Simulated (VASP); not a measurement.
# YAl3 (Pm-3m) in VASP: further runs

Aim: see how the results for YAl3 move with the level of theory and the settings. Levels: BLYP, LDA, r2SCAN. Tasks: single point.

Program: VASP 6.6.1. These are calculated values, not measurements. Logs are shortened: lines on timing, memory, paths and dates and some standing lists are left out, and cuts for length are marked.

### Step 1. The cell of the first run

It takes space group Pm-3m (No. 221, cubic). The conventional cell has a = 4.240 Å, b = 4.240 Å, c = 4.240 Å, α = 90.00°, β = 90.00°, γ = 90.00°. Y (site symmetry m-3m) has 12 Al at 3.00 Å within 3.9 Å. Within 3.9 Å of Al (site symmetry 4/mmm) lie 4 Y at 3.00 Å and 8 Al at 3.00 Å.

### Step 2. Single point, BLYP

Contents of INCAR:

```
SYSTEM = YAl3
PREC = Accurate ; ENCUT = 520
EDIFF = 1E-6 ; ISMEAR = -1
SIGMA = 0.05 ; LREAL = .False.
LASPH = .True. ; NELM = 60
ALGO = Normal ; ISIF = 2
LWAVE = .False. ; LCHARG = .False.
GGA = B5 ; ALDAX = 1.0
AGGAX = 1.0 ; AGGAC = 1.0
ALDAC = 0.0 ; NBANDS = 18
```

Contents of KPOINTS:

```
regular mesh
0
Gamma
  6 6 6
  0 0 0
```

Contents of POSCAR:

```
YAl3
1.0
    4.2400300000      0.0000000000      0.0000000000
    0.0000000000      4.2400300000      0.0000000000
    0.0000000000      0.0000000000      4.2400300000
Y Al
1 3
Direct
    0.0000000000      0.0000000000      0.0000000000
    0.0000000000      0.5000000000      0.5000000000
    0.5000000000      0.5000000000      0.0000000000
    0.5000000000      0.0000000000      0.5000000000
```

Potentials or basis: VASP PAW PBE potentials, release 64 (Y_sv, Al).

On the command line:

```sh
> cat potpaw_PBE.64/Y_sv/POTCAR potpaw_PBE.64/Al/POTCAR > POTCAR
> mpirun -np 1 vasp_std > vasp.out
```

OUTCAR:

```text
SYSTEM = YAl3
   PREC = Accurate
   ENCUT = 520
   EDIFF = 1E-6
   ISMEAR = -1
   LREAL = .False.
   LASPH = .True.
   NELM = 60
   ISIF = 2
   GGA = B5

 ion  position               nearest neighbor table
   1  0.000  0.000  0.000-   2 3.00   3 3.00   4 3.00   2 3.00   4 3.00   2 3.00   3 3.00   2 3.00
                             3 3.00   4 3.00   4 3.00   3 3.00
   2  0.000  0.500  0.500-   1 3.00   3 3.00   4 3.00   1 3.00   3 3.00   1 3.00   4 3.00   1 3.00
                             3 3.00   4 3.00   3 3.00   4 3.00
   3  0.500  0.500  0.000-   1 3.00   2 3.00   4 3.00   2 3.00   4 3.00   1 3.00   4 3.00   4 3.00
                             1 3.00   2 3.00   2 3.00   1 3.00
   4  0.500  0.000  0.500-   1 3.00   2 3.00   3 3.00   1 3.00   3 3.00   2 3.00   3 3.00   3 3.00
                             1 3.00   2 3.00   1 3.00   2 3.00

  LATTYP: Found a simple cubic cell.
 ALAT       =     4.2400300000

  Lattice vectors:

 A1 = (   4.2400300000,   0.0000000000,   0.0000000000)
 A2 = (   0.0000000000,   4.2400300000,   0.0000000000)
 A3 = (   0.0000000000,   0.0000000000,   4.2400300000)

Analysis of symmetry for initial positions (statically):
=====================================================================
 Subroutine PRICEL returns:
 Original cell was already a primitive cell.

 Routine SETGRP: Setting up the symmetry group for a
 simple cubic supercell.

 Subroutine GETGRP returns: Found 48 space group operations
 (whereof 48 operations were pure point group operations)
 out of a pool of 48 trial point group operations.

The static configuration has the point symmetry O_h .

Analysis of symmetry for dynamics (positions and initial velocities):
=====================================================================
 Subroutine PRICEL returns:
 Original cell was already a primitive cell.

 Routine SETGRP: Setting up the symmetry group for a
 simple cubic supercell.

 Subroutine GETGRP returns: Found 48 space group operations
 (whereof 48 operations were pure point group operations)
 out of a pool of 48 trial point group operations.

The dynamic configuration has the point symmetry O_h .

 Subroutine INISYM returns: Found 48 space group operations
 (whereof 48 operations are pure point group operations),
 and found     1 'primitive' translations

----------------------------------------------------------------------------------------

                                     Primitive cell

  volume of cell :      76.2266

  direct lattice vectors                    reciprocal lattice vectors
     4.240030000  0.000000000  0.000000000     0.235847388  0.000000000  0.000000000
     0.000000000  4.240030000  0.000000000     0.000000000  0.235847388  0.000000000
     0.000000000  0.000000000  4.240030000     0.000000000  0.000000000  0.235847388

  length of vectors
     4.240030000  4.240030000  4.240030000     0.235847388  0.235847388  0.235847388

  position of ions in fractional coordinates (direct lattice)
     0.000000000  0.000000000  0.000000000
     0.000000000  0.500000000  0.500000000
     0.500000000  0.500000000  0.000000000
     0.500000000  0.000000000  0.500000000

  ion indices of the primitive-cell ions
   primitive index   ion index
                 1           1
                 2           2
                 3           3
                 4           4

----------------------------------------------------------------------------------------

 KPOINTS: regular mesh

Automatic generation of k-mesh.
 Grid dimensions read from file:
 generate k-points for:    6    6    6

 Generating k-lattice:

  Cartesian coordinates                     Fractional coordinates (reciprocal lattice)
     0.039307898  0.000000000  0.000000000     0.166666667  0.000000000  0.000000000
     0.000000000  0.039307898  0.000000000     0.000000000  0.166666667  0.000000000
     0.000000000  0.000000000  0.039307898     0.000000000  0.000000000  0.166666667

  Length of vectors
     0.039307898  0.039307898  0.039307898

  Shift w.r.t. Gamma in fractional coordinates (k-lattice)
     0.000000000  0.000000000  0.000000000

 Subroutine IBZKPT returns following result:
 ===========================================

 Found     20 irreducible k-points:

 Following reciprocal coordinates:
            Coordinates               Weight
  0.000000  0.000000  0.000000      1.000000
  0.166667  0.000000  0.000000      6.000000
  0.333333  0.000000  0.000000      6.000000
  0.500000  0.000000  0.000000      3.000000
  0.166667  0.166667  0.000000     12.000000
  0.333333  0.166667  0.000000     24.000000
[... 12 lines left out ...]
  0.500000  0.500000  0.333333      6.000000
  0.500000  0.500000  0.500000      1.000000
   k-points           NKPTS =     20   k-points in BZ     NKDIM =     20   number of bands    NBANDS=     18
   number of dos      NEDOS =    301   number of ions     NIONS =      4
   total plane-waves  NPLWV =  32768
   dimension x,y,z NGX =    32 NGY =   32 NGZ =   32
   dimension x,y,z NGXF=    64 NGYF=   64 NGZF=   64
   ions per type =               1   3
   NGX,Y,Z   is equivalent  to a cutoff of  12.55, 12.55, 12.55 a.u.
   NGXF,Y,Z  is equivalent  to a cutoff of  25.09, 25.09, 25.09 a.u.
 SYSTEM =  YAl3
   PREC   = accura    normal or accurate (medium, high low for compatibility)
   ISTART =      0    job   : 0-new  1-cont  2-samecut
   ICHARG =      2    charge: 1-file 2-atom 10-const
   ISPIN  =      1    spin polarized calculation?
   LNONCOLLINEAR =      F non collinear calculations
   LSORBIT =      F    spin-orbit coupling
   LASPH  =      T    aspherical Exc in radial PAW
   ENCUT  =  520.0 eV  38.22 Ry    6.18 a.u.   7.88  7.88  7.88*2*pi/ulx,y,z
   NELM   =     60;   NELMIN=  2; NELMDL= -5     # of ELM steps
   EDIFF  = 0.1E-05   stopping-criterion for ELM
   LREAL  =      F    real-space projection
   EDIFFG = 0.1E-04   stopping-criterion for IOM
   NSW    =      0    number of steps for IOM
   IBRION =     -1    ionic relax: 0-MD 1-quasi-New 2-CG
   NFREE  =      0    steps in history (QN), initial steepest desc. (CG)
   ISIF   =      2    stress and relaxation
   ISYM   =      2    0-nonsym 1-usesym 2-fastsym
   POTIM  = 0.5000    time-step for ionic-motion
   TEBEG  =    0.0;   TEEND  =   0.0 temperature during run
   PSTRESS=    0.0 pullay stress
   NELECT =      20.0000    total number of electrons
   NUPDOWN=      -1.0000    fix difference up-down
   EMIN   =  10.00;   EMAX   =-10.00  energy-range for DOS
   EFERMI =   0.00;   METHOD = LEGACY
   ISMEAR =    -1;   SIGMA  =   0.05  broadening in eV -4-tet -1-fermi 0-gaus
   EFERMI_NEDOS =   21; number of points for ismear=-14 and -15
   IALGO  =     38    algorithm
   IMIX   =      4    mixing-type and parameters
     AMIX     =   0.40;   BMIX     =  1.00
     AMIX_MAG =   1.60;   BMIX_MAG =  1.00
  volume/ion in A,a.u.               =      19.06       128.60
  Fermi-wavevector in a.u.,A,eV,Ry     =   1.048051  1.980530 14.944798  1.098412
  Thomas-Fermi vector in A             =   2.182957
   LORBIT       =      0    0 simple, 1 ext, 2 COOP (PROOUT), +10 PAW based schemes
   GGA     = B5    functional components
   LHFCALC =     F    Hartree Fock is set to
   AEXX    =    0.0000 exact exchange contribution
   IVDW    =     0    specifies the selected vdW correction
   LEPSILON=     F    determine dielectric tensor
   LRPA    =     F    only Hartree local field effects (RPA)
 non-spin polarized calculation
  energy-cutoff  :      520.00
  volume of cell :       76.23
 maximum number of plane-waves:      2103
 NGX is ok and might be reduce to    32
   NGX = 15   NGY = 15   NGZ = 15

 number of electron      20.0000003 magnetization

 Free energy of the ion-electron system (eV)
  ---------------------------------------------------
  ext. energy  EPLUGINS =         0.00000000
  ---------------------------------------------------
  free energy    TOTEN  =       -15.28003178 eV

  energy without entropy =      -15.26320789  energy(sigma->0) =      -15.27161984

 E-fermi :   7.0477     XC(G=0):  -9.6806

 val. band max:        7.0374476994   @ k =   0.5000   0.3333   0.1667
 cond. band min:       7.1044563883   @ k =   0.1667   0.1667   0.0000
 fundamental gap:      0.0670086889
 Fermi energy:         7.0476900277

 k-point     1 :       0.0000    0.0000    0.0000
  band No.  band energies     occupation
      1     -34.9450      2.00000
      2     -15.1278      2.00000
      3     -15.1278      2.00000
      4     -15.1278      2.00000
      5      -2.3949      2.00000
      6       4.0569      2.00000
[... 10 lines left out ...]
     17      11.3082      0.00000
     18      12.1057      0.00000

 k-point     2 :       0.1667    0.0000    0.0000
  band No.  band energies     occupation
      1     -34.9442      2.00000
      2     -15.1515      2.00000
      3     -15.1258      2.00000
      4     -15.1258      2.00000
      5      -2.1366      2.00000
      6       2.9985      2.00000
[... 10 lines left out ...]
     17      12.1176      0.00000
     18      12.4634      0.00000

 k-point     3 :       0.3333    0.0000    0.0000
  band No.  band energies     occupation
      1     -34.9427      2.00000
      2     -15.1983      2.00000
      3     -15.1217      2.00000
      4     -15.1217      2.00000
      5      -1.3967      2.00000
      6       1.3546      2.00000
[... 10 lines left out ...]
     17      12.1534      0.00000
     18      12.2430      0.00000

 k-point     4 :       0.5000    0.0000    0.0000
  band No.  band energies     occupation
      1     -34.9419      2.00000
      2     -15.2214      2.00000
      3     -15.1196      2.00000
      4     -15.1196      2.00000
      5      -0.4821      2.00000
      6       0.1097      2.00000
[... 291 lines left out ...]
      4     -15.1739      2.00000
      5       0.7750      2.00000
      6       1.7018      2.00000
[... 10 lines left out ...]
     17      12.4862      0.00000
     18      13.4258      0.00000

 k-point    19 :       0.5000    0.5000    0.3333
  band No.  band energies     occupation
      1     -34.9367      2.00000
      2     -15.1955      2.00000
      3     -15.1955      2.00000
      4     -15.1721      2.00000
      5       1.3059      2.00000
      6       1.9542      2.00000
[... 10 lines left out ...]
     17      12.1703      0.00000
     18      14.8157      0.00000

 k-point    20 :       0.5000    0.5000    0.5000
  band No.  band energies     occupation
      1     -34.9360      2.00000
      2     -15.1919      2.00000
      3     -15.1919      2.00000
      4     -15.1919      2.00000
      5       1.9928      2.00000
      6       1.9928      2.00000
[... 10 lines left out ...]
     17      12.4439      0.00000
     18      16.1800      0.00000

------------------------ aborting loop because EDIFF is reached ----------------------------------------

  FORCE on cell =-STRESS in cart. coord.  units (eV):
  Direction    XX          YY          ZZ          XY          YZ          ZX
  --------------------------------------------------------------------------------------
  -------------------------------------------------------------------------------------
  Total        2.2056467      2.2056467      2.2056467      0.0000000      0.0000000      0.0000000
  in kB       46.3596063     46.3596063     46.3596063      0.0000000      0.0000000      0.0000000
  external PRESSURE =      46.3596063 kB  Pullay stress =       0.0000000 kB

 VOLUME and BASIS-vectors are now :
 -----------------------------------------------------------------------------
  energy-cutoff  :      520.00
  volume of cell :       76.23
      direct lattice vectors                 reciprocal lattice vectors
     4.240030000  0.000000000  0.000000000     0.235847388  0.000000000  0.000000000
     0.000000000  4.240030000  0.000000000     0.000000000  0.235847388  0.000000000
     0.000000000  0.000000000  4.240030000     0.000000000  0.000000000  0.235847388

 POSITION                                       TOTAL-FORCE (eV/Angst)
 -----------------------------------------------------------------------------------
      0.00000      0.00000      0.00000         0.000000      0.000000      0.000000
      0.00000      2.12001      2.12001         0.000000      0.000000      0.000000
      2.12001      2.12001      0.00000         0.000000      0.000000      0.000000
      2.12001      0.00000      2.12001         0.000000      0.000000      0.000000
 -----------------------------------------------------------------------------------
    total drift:                                0.000000      0.000000      0.000000

  FREE ENERGIE OF THE ION-ELECTRON SYSTEM (eV)
  ---------------------------------------------------
  free  energy   TOTEN  =       -15.2800317771 eV

  energy  without entropy=      -15.2632078942  energy(sigma->0) =      -15.27161984
```

It took 30 s on 1 thread of Intel Xeon 8259CL, shared host; peak memory 0.17 GiB.

What came out:

- Free energy: -15.2800 eV
- Pressure: 4.6 GPa
- Band gap on the k mesh: zero (bands 10 and 11 overlap by 2.62 eV)

Caveat: the cell stands under pressure; the PAW data sets were made with another functional, which shifts forces and pressure a little.

(Part 1 of 2 ends here.)
